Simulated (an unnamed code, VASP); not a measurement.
# Cross-check of SnS between VASP and the unnamed code

Wanted: the spread between two codes on one cell, functional and k mesh. Of the first pair: The structure shown is the start of the unnamed-code relaxation below; VASP solves that cell, so the two are compared at the walk's first step.

Calculated with the unnamed code; plane waves, with VASP 6.6.1 beside it; PBE with D3(BJ).

## (1) Starting point

It takes space group Pnma (No. 62, orthorhombic). The conventional cell has a = 11.037 Å, b = 3.959 Å, c = 4.265 Å, α = 90.00°, β = 90.00°, γ = 90.00°. Nearest to S lie 5 Sn at 2.62 to 3.21 Å. Nearest to Sn lie 5 S at 2.62 to 3.21 Å. Farther neighbours and most contacts between anions are not listed.

As a file:

```cif
data_structure
_symmetry_space_group_name_H-M 'Pnma'
_symmetry_Int_Tables_number 62
_cell_length_a 11.0374
_cell_length_b 3.9589
_cell_length_c 4.2646
_cell_angle_alpha 90.000
_cell_angle_beta 90.000
_cell_angle_gamma 90.000
_cell_volume 186.34
loop_
_atom_site_label
_atom_site_type_symbol
_atom_site_symmetry_multiplicity
_atom_site_Wyckoff_symbol
_atom_site_fract_x
_atom_site_fract_y
_atom_site_fract_z
_atom_site_occupancy
S1 S 4 c 0.85294 0.25000 0.47477 1
Sn1 Sn 4 c 0.11830 0.25000 0.11279 1
```

## (2) the unnamed code: relaxation, PBE with D3(BJ)

The unnamed code runs on its PAW soft_1 files.

The two programs are compared at the cell with which this relaxation starts, whose forces are those of its first step.

Input file input.yaml:

```yaml
crystal:
  lattice:
    - [11.0373521947, 0.0, 0.0]
    - [0.0, 3.9589134443, 0.0]
    - [0.0, 0.0, 4.2645759805]
  atoms:
    - { symbol: S, position: [0.8529430636, 0.25, 0.474773675] }
    - { symbol: S, position: [0.6470569364, 0.75, 0.974773675] }
    - { symbol: S, position: [0.3529430636, 0.25, 0.025226325] }
    - { symbol: S, position: [0.1470569364, 0.75, 0.525226325] }
    - { symbol: Sn, position: [0.1182958116, 0.25, 0.1127859255] }
    - { symbol: Sn, position: [0.3817041884, 0.75, 0.6127859255] }
    - { symbol: Sn, position: [0.6182958116, 0.25, 0.3872140745] }
    - { symbol: Sn, position: [0.8817041884, 0.75, 0.8872140745] }
kpoints:
  mp_grid: { grid: [4, 16, 16] }
hamiltonian:
  xc: pbe
  dispersion: d3bj
  pseudopotentials: { kind: paw, paw: { folder: soft_1 } }
scf:
  occupations: { method: gaussian, width: 0.02 }
output:
  forces: true
  stress: true
  eigenvalues: true
relax:
  adjacent_minimum: "off"
  f_tol: 0.001
  max_steps: 60
  cell: { stress_tol: 0.01, fix: [a, b, gamma] }
```

Launch:

```sh
dft run input.yaml --threads 8 --pin off --max-ram 16384MiB --backend cpu --events-out ev --progress --plain --runs-dir out
```

Numbers of over 12 decimals in the logs are rounded to 6 here.

The log of the run:

```text
Engine: dft, aarch64-unknown-linux-gnu
Pseudopotentials: kind: paw
Pseudopotential: S, paw, valence charge 6, recommended cutoff 420 eV (normal), soft_1/S.paw
Pseudopotential: Sn, paw, valence charge 14, recommended cutoff 420 eV (normal), soft_1/Sn.paw
Functional definition: PBE
  parameter kappa = 0.804
  parameter beta = 0.066725
  exchange = pbe_x(kappa = kappa, mu = beta*pi^2/3)
  correlation = pbe_c(beta = beta)
Crystal: 8 atoms, lattice volume = 186.345 Å³
Basis set: ecut = 420 eV, 3647 PW (Γ), exchange–correlation on 150×54×60 points (8 copies of the dense FFT grid, shifted against one another)
Bands: 48, of which v1, the nominal top of the filled ones, is band 40 counted from 1 (39 counted from 0)
Symmetry: 8 space group operations
Space group: Pnma (ITA 62), of the structure as read, at distance tolerance 5.7e-5 Å
k-points: 243 of 1024
Non-local potential: S, projectors of the file, l = 0: 2, l = 1: 2, l = 2: 1
Non-local potential: Sn, projectors of the file, l = 0: 2, l = 1: 2, l = 2: 2, l = 3: 1
PAW form: soft (Blöchl's): semilocal exchange-correlation on the pseudo side does not see the compensation charge
PAW one-centre angular grid: S, 110 points (default); XC on 64 Gauss nodes
PAW one-centre angular grid: Sn, 590 points (default); XC on 64 Gauss nodes
Initial density: superposition of atomic densities (chi_scale 0.1, normalization cell, long waves kept (reshape's long-wave potential 0.02 eV rms))
Initial wavefunctions: pseudopotential atomic-orbital guess
Functional: x = pbe(κ = 0.804, μ = 0.219515), c = pbe(β = 0.066725)
SCF iter   1: F=—  HF=-27711.977996 eV  |F-HF|=—  |Δ(HF+E_count)|=         —  Δρ=2.40e-2  dr2=1.27e0  ethr=3.10e-3  ⟨swp⟩=7.6  Hψ=49725  notcnv=0
preconditioner: auto → Resta (q_TF=auto, 2.370 Å⁻¹)  ε∞=3.2  [insulator: Δε(μ)=0.618 eV  Ē_g=16.445 eV  σ=0.020 eV  W_gap=1.00  n_scr=48 (ndim 8)  ℏωp=24.3 eV  f_vac=0.000  D(μ)=0.00/eV (n_scr^D=0)  ε∞_Penn≈3.2]
SCF iter   2: F=—  HF=-27711.730244 eV  |F-HF|=—  |Δ(HF+E_count)|=   2.48e-1  Δρ=1.23e-2  dr2=2.63e-1  ethr=1.58e-3  ⟨swp⟩=3.1  Hψ=24391  notcnv=0  defer=718
SCF iter   3: F=—  HF=-27711.715584 eV  |F-HF|=—  |Δ(HF+E_count)|=   1.47e-2  Δρ=3.07e-3  dr2=1.61e-2  ethr=3.29e-4  ⟨swp⟩=3.1  Hψ=20975  notcnv=0  defer=718
SCF iter   4: F=—  HF=-27711.719564 eV  |F-HF|=—  |Δ(HF+E_count)|=   3.98e-3  Δρ=4.66e-4  dr2=4.27e-4  ethr=2.01e-5  ⟨swp⟩=2.0  Hψ=14979  notcnv=0  defer=718
SCF iter   5: F=—  HF=-27711.719933 eV  |F-HF|=—  |Δ(HF+E_count)|=   3.69e-4  Δρ=1.80e-4  dr2=6.87e-5  ethr=5.33e-7  ⟨swp⟩=2.9  Hψ=21030  notcnv=0  defer=718
SCF iter   6: F=—  HF=-27711.719988 eV  |F-HF|=—  |Δ(HF+E_count)|=   5.53e-5  Δρ=4.81e-5  dr2=7.17e-6  ethr=8.59e-8  ⟨swp⟩=2.0  Hψ=16565  notcnv=0  defer=718
SCF iter   7: F=—  HF=-27711.719990 eV  |F-HF|=—  |Δ(HF+E_count)|=   1.29e-6  Δρ=8.48e-6  dr2=1.06e-7  ethr=8.97e-9  ⟨swp⟩=3.0  Hψ=20828  notcnv=0  defer=718
SCF iter   8: F=-27711.719990 eV  HF=-27711.719990 eV  |F-HF|=5.01e-9  |Δ(HF+E_count)|=   2.21e-7  Δρ=3.43e-6  dr2=2.20e-8  ethr=1.25e-10  ⟨swp⟩=12.8  Hψ=60531  notcnv=0
SCF 1 converged in 8 iterations: F = -27711.719990 eV  dr2 = 2.20e-8
  greatest PAW one-centre occupation: 0.992 electrons in one spin orbital (limit 2), on the Sn atom at site 7 (counted from 0), in its partial waves of l = 2
relax step   1: F+E_penalty+E_count = -27711.71998981 eV  Δ(F+E_penalty+E_count) = +0.000e0 eV  max|allowed force component| = 1.194e-1 eV/Å  Δτ_max = 0.0000 Å  P = +1.283 GPa  Ω = 186.345 Å³  fix = [a, b, gamma]  reactions: a +1.667, b +1.306 GPa  (8 SCF iters, dr2 threshold 1.00e-7 eV, accepted)
[...]
relax step   6: F+E_penalty+E_count = -27711.73009025 eV  Δ(F+E_penalty+E_count) = -5.065e-5 eV  max|allowed force component| = 4.004e-3 eV/Å  Δτ_max = 0.0042 Å  P = +0.393 GPa  Ω = 188.947 Å³  energy of the carried Pulay correction = -2.443e-4 eV  fix = [a, b, gamma]  reactions: a +0.611, b +0.557 GPa  (5 SCF iters, dr2 threshold 8.12e-9 eV, accepted)
[...]
relax step   7: F+E_penalty+E_count = -27711.73010666 eV  Δ(F+E_penalty+E_count) = -1.642e-5 eV  max|allowed force component| = 1.469e-4 eV/Å  Δτ_max = 0.0018 Å  P = +0.385 GPa  Ω = 188.971 Å³  energy of the carried Pulay correction = -2.465e-4 eV  fix = [a, b, gamma]  reactions: a +0.602, b +0.554 GPa  (5 SCF iters, dr2 threshold 1.00e-9 eV, accepted)
[...]
relax step   8: F+E_penalty+E_count = -27711.73036685 eV  Δ(F+E_penalty+E_count) = -2.602e-4 eV  max|allowed force component| = 1.411e-4 eV/Å  Δτ_max = 0.0000 Å  P = +0.386 GPa  Ω = 188.971 Å³  fix = [a, b, gamma]  reactions: a +0.602, b +0.554 GPa  stress off target by 1.85e-3 GPa on what of the cell is left free  SCF on the basis re-selected at this cell (its energy is not comparable with the rows above)  (6 SCF iters)
basis re-selected at this cell: Δ(F+E_penalty+E_count) = -2.602e-4 eV, ΔP = +0.000 GPa vs the last step (what re-selecting the basis moved, of the pressure what is left beyond the Pulay correction that the steps carried, after the strain that the cell walked since its last selection, with what the two solves' SCF thresholds leave and, on support functions, any second-order correction that the steps lacked; it is no m [...]
SCF converged after 6 iterations
Free energy (F): -27711.730367 eV
Harris-Foulkes:  -27711.730367 eV  (|F-HF|=1.46e-11)
Internal energy: -27711.730367 eV  (E = F + TS)
E sigma→0 (E₀):  -27711.730367 eV
Fermi energy:    9.041222 eV
--- Per-component energies (eV) ---
  E_band       = -377.825728
  E_kinetic    = 1088.697008
  E_local      = -4857.254944  (includes V_loc(G=0)·N_el)
  E_nonlocal   = 719.047658
  E_hartree    = 2324.162565
  E_xc         = -859.134757
  E_vxc        = -651.160128  (∫ρ·V_xc dr)
  E_paw        = -19907.342326  (= ΣΔE_a)
  E_vpaw       = -1325.481627  (= ΣTr[D̂ρ^β])
  E_aug_tail   = 0.001174  (compensation charges beyond the density's cutoff)
  E_ewald      = -6217.112153
  E_disp       = -2.794591  (pairwise vdW)
  E_smearing   = -0.000000  (= −TS)
  E_closure    = 0.000000  (closes the sum)
  Σ components = -27711.730367   (vs F -27711.730367, Δ=0.00e0)
--- Forces (eV/Å), atoms counted from 1 ---
  atom   1  S      0.00014107     0.00000000     0.00010969
  atom   2  S     -0.00014107     0.00000000     0.00010969
  atom   3  S      0.00014107     0.00000000    -0.00010969
  atom   4  S     -0.00014107     0.00000000    -0.00010969
  atom   5  Sn     0.00011153     0.00000000    -0.00009537
  atom   6  Sn    -0.00011153     0.00000000    -0.00009537
  atom   7  Sn     0.00011153     0.00000000     0.00009537
  atom   8  Sn    -0.00011153     0.00000000     0.00009537
  max |Σ_I F_I| component: 0.00e0 eV/Å
--- Stress (GPa, compression-positive) ---
        0.602210       0.000000       0.000000
       -0.000000       0.553678       0.000000
        0.000000       0.000000       0.001854
  P = ⅓ Tr σ = 0.3859 GPa (3.859 kbar)
--- Band table (eV; the first three rows and the last of 243) ---
  k-point 0: bands = [... 36 lower, 6.7703, 7.5346, 7.7387, 8.0146, 9.5985, 11.6752, 11.6971, 11.7510, ... 4 higher]
  k-point 1: bands = [... 36 lower, 6.7770, 7.6207, 7.6919, 8.0276, 9.6062, 11.4852, 11.7175, 11.7738, ... 4 higher]
  k-point 2: bands = [... 36 lower, 6.7945, 7.5726, 7.8475, 8.0439, 9.6518, 11.0696, 11.7733, 11.8820, ... 4 higher]
  k-point 242: bands = [... 36 lower, 6.9653, 6.9653, 6.9653, 6.9653, 11.2591, 11.2591, 11.2591, 11.2591, ... 4 higher]
--- Relaxed structure (7 steps of the walk, 6 accepted, 1 SCFs on fresh bases) ---
  F+E_penalty+E_count = -27711.73036685 eV   max|allowed force component| = 1.411e-4 eV/Å   (the final SCF, on the basis selected at the relaxed cell)
  cell:  # Å, volume = 188.9707 Å³
    - [11.0373521947, 0, -8.634536014863897e-18]
    - [0, 3.9589134443, 0]
    - [-3.3361837370227742e-18, 0, 4.324675]
  atoms:
    - { symbol: S, position: [0.853786, 0.25, 0.473015] }
    - { symbol: S, position: [0.646214, 0.75, 0.973015] }
    - { symbol: S, position: [0.353786, 0.25, 0.026985] }
    - { symbol: S, position: [0.146214, 0.75, 0.526985] }
    - { symbol: Sn, position: [0.116845, 0.25, 0.120532] }
    - { symbol: Sn, position: [0.383155, 0.75, 0.620532] }
    - { symbol: Sn, position: [0.616845, 0.25, 0.379468] }
    - { symbol: Sn, position: [0.883155, 0.75, 0.879468] }
```

It took 2.7 min on 8 threads of Arm Neoverse V1, shared host; peak memory 1.7 GiB.

The column dr2 measures how far the density is from self-consistency, as an energy; F and HF (Harris–Foulkes) agree once it is small.

## (3) VASP: single point, PBE with D3(BJ), start cell, pair 1

The same cell, functional, mesh and smearing now go to VASP, with its own data sets.

Lines of VASP's logs that name or quote its potential files are left out.

Input file INCAR:

```
SYSTEM = SnS
PREC = Accurate
ENCUT = 400
EDIFF = 1E-06
NELM = 120
ISMEAR = 0
SIGMA = 0.02
LREAL = .FALSE.
ALGO = Normal
GGA = PE
IVDW = 12
NBANDS = 49
LORBIT = 11
LWAVE = .FALSE.
LCHARG = .FALSE.
ISIF = 2
LASPH = .TRUE.
GGA_COMPAT = .FALSE.
EFERMI = MIDGAP
KPAR = 2
```

Input file POSCAR:

```
SnS
1.0
   11.0373520000      0.0000000000      0.0000000000
    0.0000000000      3.9589130000      0.0000000000
    0.0000000000      0.0000000000      4.2645760000
S Sn
4 4
Direct
    0.8529430791      0.2499999369      0.4747735766
    0.6470569209      0.7500000631      0.9747735766
    0.3529430791      0.2499999369      0.0252264234
    0.1470569209      0.7500000631      0.5252264234
    0.1182958557      0.2499999369      0.1127858901
    0.3817042349      0.7500000631      0.6127858901
    0.6182958557      0.2499999369      0.3872141099
    0.8817042349      0.7500000631      0.8872141099
```

Input file KPOINTS:

```
Automatic mesh
0
Gamma
4 16 16
0 0 0
```

Potentials, in the order of the species: S and Sn_d (PBE family, release 64).

Launch:

```sh
mpirun -np 2 vasp_std
```

The log of the run:

```text
[banner, memory and clock lines left out]
running    2 mpi-ranks, on    1 nodes
 distrk:  each k-point on    1 cores,    2 groups
 distr:  one band on    1 cores,    1 groups

 POSCAR found type information on POSCAR S Sn
 POSCAR found :  2 types and       8 ions
 LDA part: xc-table for (Slater+PW92), standard interpolation
 POSCAR, INCAR and KPOINTS ok, starting setup
 FFT: planning ... GRIDC
 FFT: planning ... GRID_SOFT
 FFT: planning ... GRID
 WAVECAR not read
 entering main loop
       N       E                     dE             d eps       ncg     rms          rms(c)
DAV:   1     0.825791342082E+03    0.82579E+03   -0.32279E+04 25412   0.191E+03
DAV:   2     0.107688797616E+03   -0.71810E+03   -0.69560E+03 23958   0.557E+02
DAV:   3    -0.271575320516E+02   -0.13485E+03   -0.12876E+03 28737   0.197E+02
DAV:   4    -0.361845240197E+02   -0.90270E+01   -0.88953E+01 28306   0.528E+01
DAV:   5    -0.365345183782E+02   -0.34999E+00   -0.34919E+00 29227   0.106E+01    0.123E+01
DAV:   6    -0.352902180706E+02    0.12443E+01   -0.26462E+00 33193   0.798E+00    0.816E+00
DAV:   7    -0.353013080963E+02   -0.11090E-01   -0.10077E+00 31091   0.356E+00    0.267E+00
DAV:   8    -0.352884876907E+02    0.12820E-01   -0.12106E-01 32308   0.212E+00    0.493E-01
DAV:   9    -0.352887706898E+02   -0.28300E-03   -0.14257E-02 29521   0.721E-01    0.138E-01
DAV:  10    -0.352889344477E+02   -0.16376E-03   -0.11699E-03 30864   0.164E-01    0.946E-02
DAV:  11    -0.352890234086E+02   -0.88961E-04   -0.32568E-04 33099   0.102E-01    0.279E-02
DAV:  12    -0.352890142710E+02    0.91376E-05   -0.68153E-05 31316   0.429E-02    0.110E-02
DAV:  13    -0.352890167687E+02   -0.24978E-05   -0.77641E-06 23148   0.130E-02    0.435E-03
DAV:  14    -0.352890169238E+02   -0.15505E-06   -0.70369E-07 17149   0.623E-03
   1 F= -.38122612E+02 E0= -.38122612E+02  d E =-.131709E-93
```

(Part 1 of 2 ends here.)

[Lines on the potential files, build, host, timing and source positions are cut from VASP's logs without a mark.]

[Logs are printed without paths, hosts, clocks, repeated set-up lines and the standing remarks that a program may print on its own settings, such as how far it seeks lower states.]

[Hosts, paths, dates, database ids (printed as entryN), source tags and the programs' standing remarks are cut or masked in the printed files.]

[VASP runs that did not converge can be left out without a line of their own.]
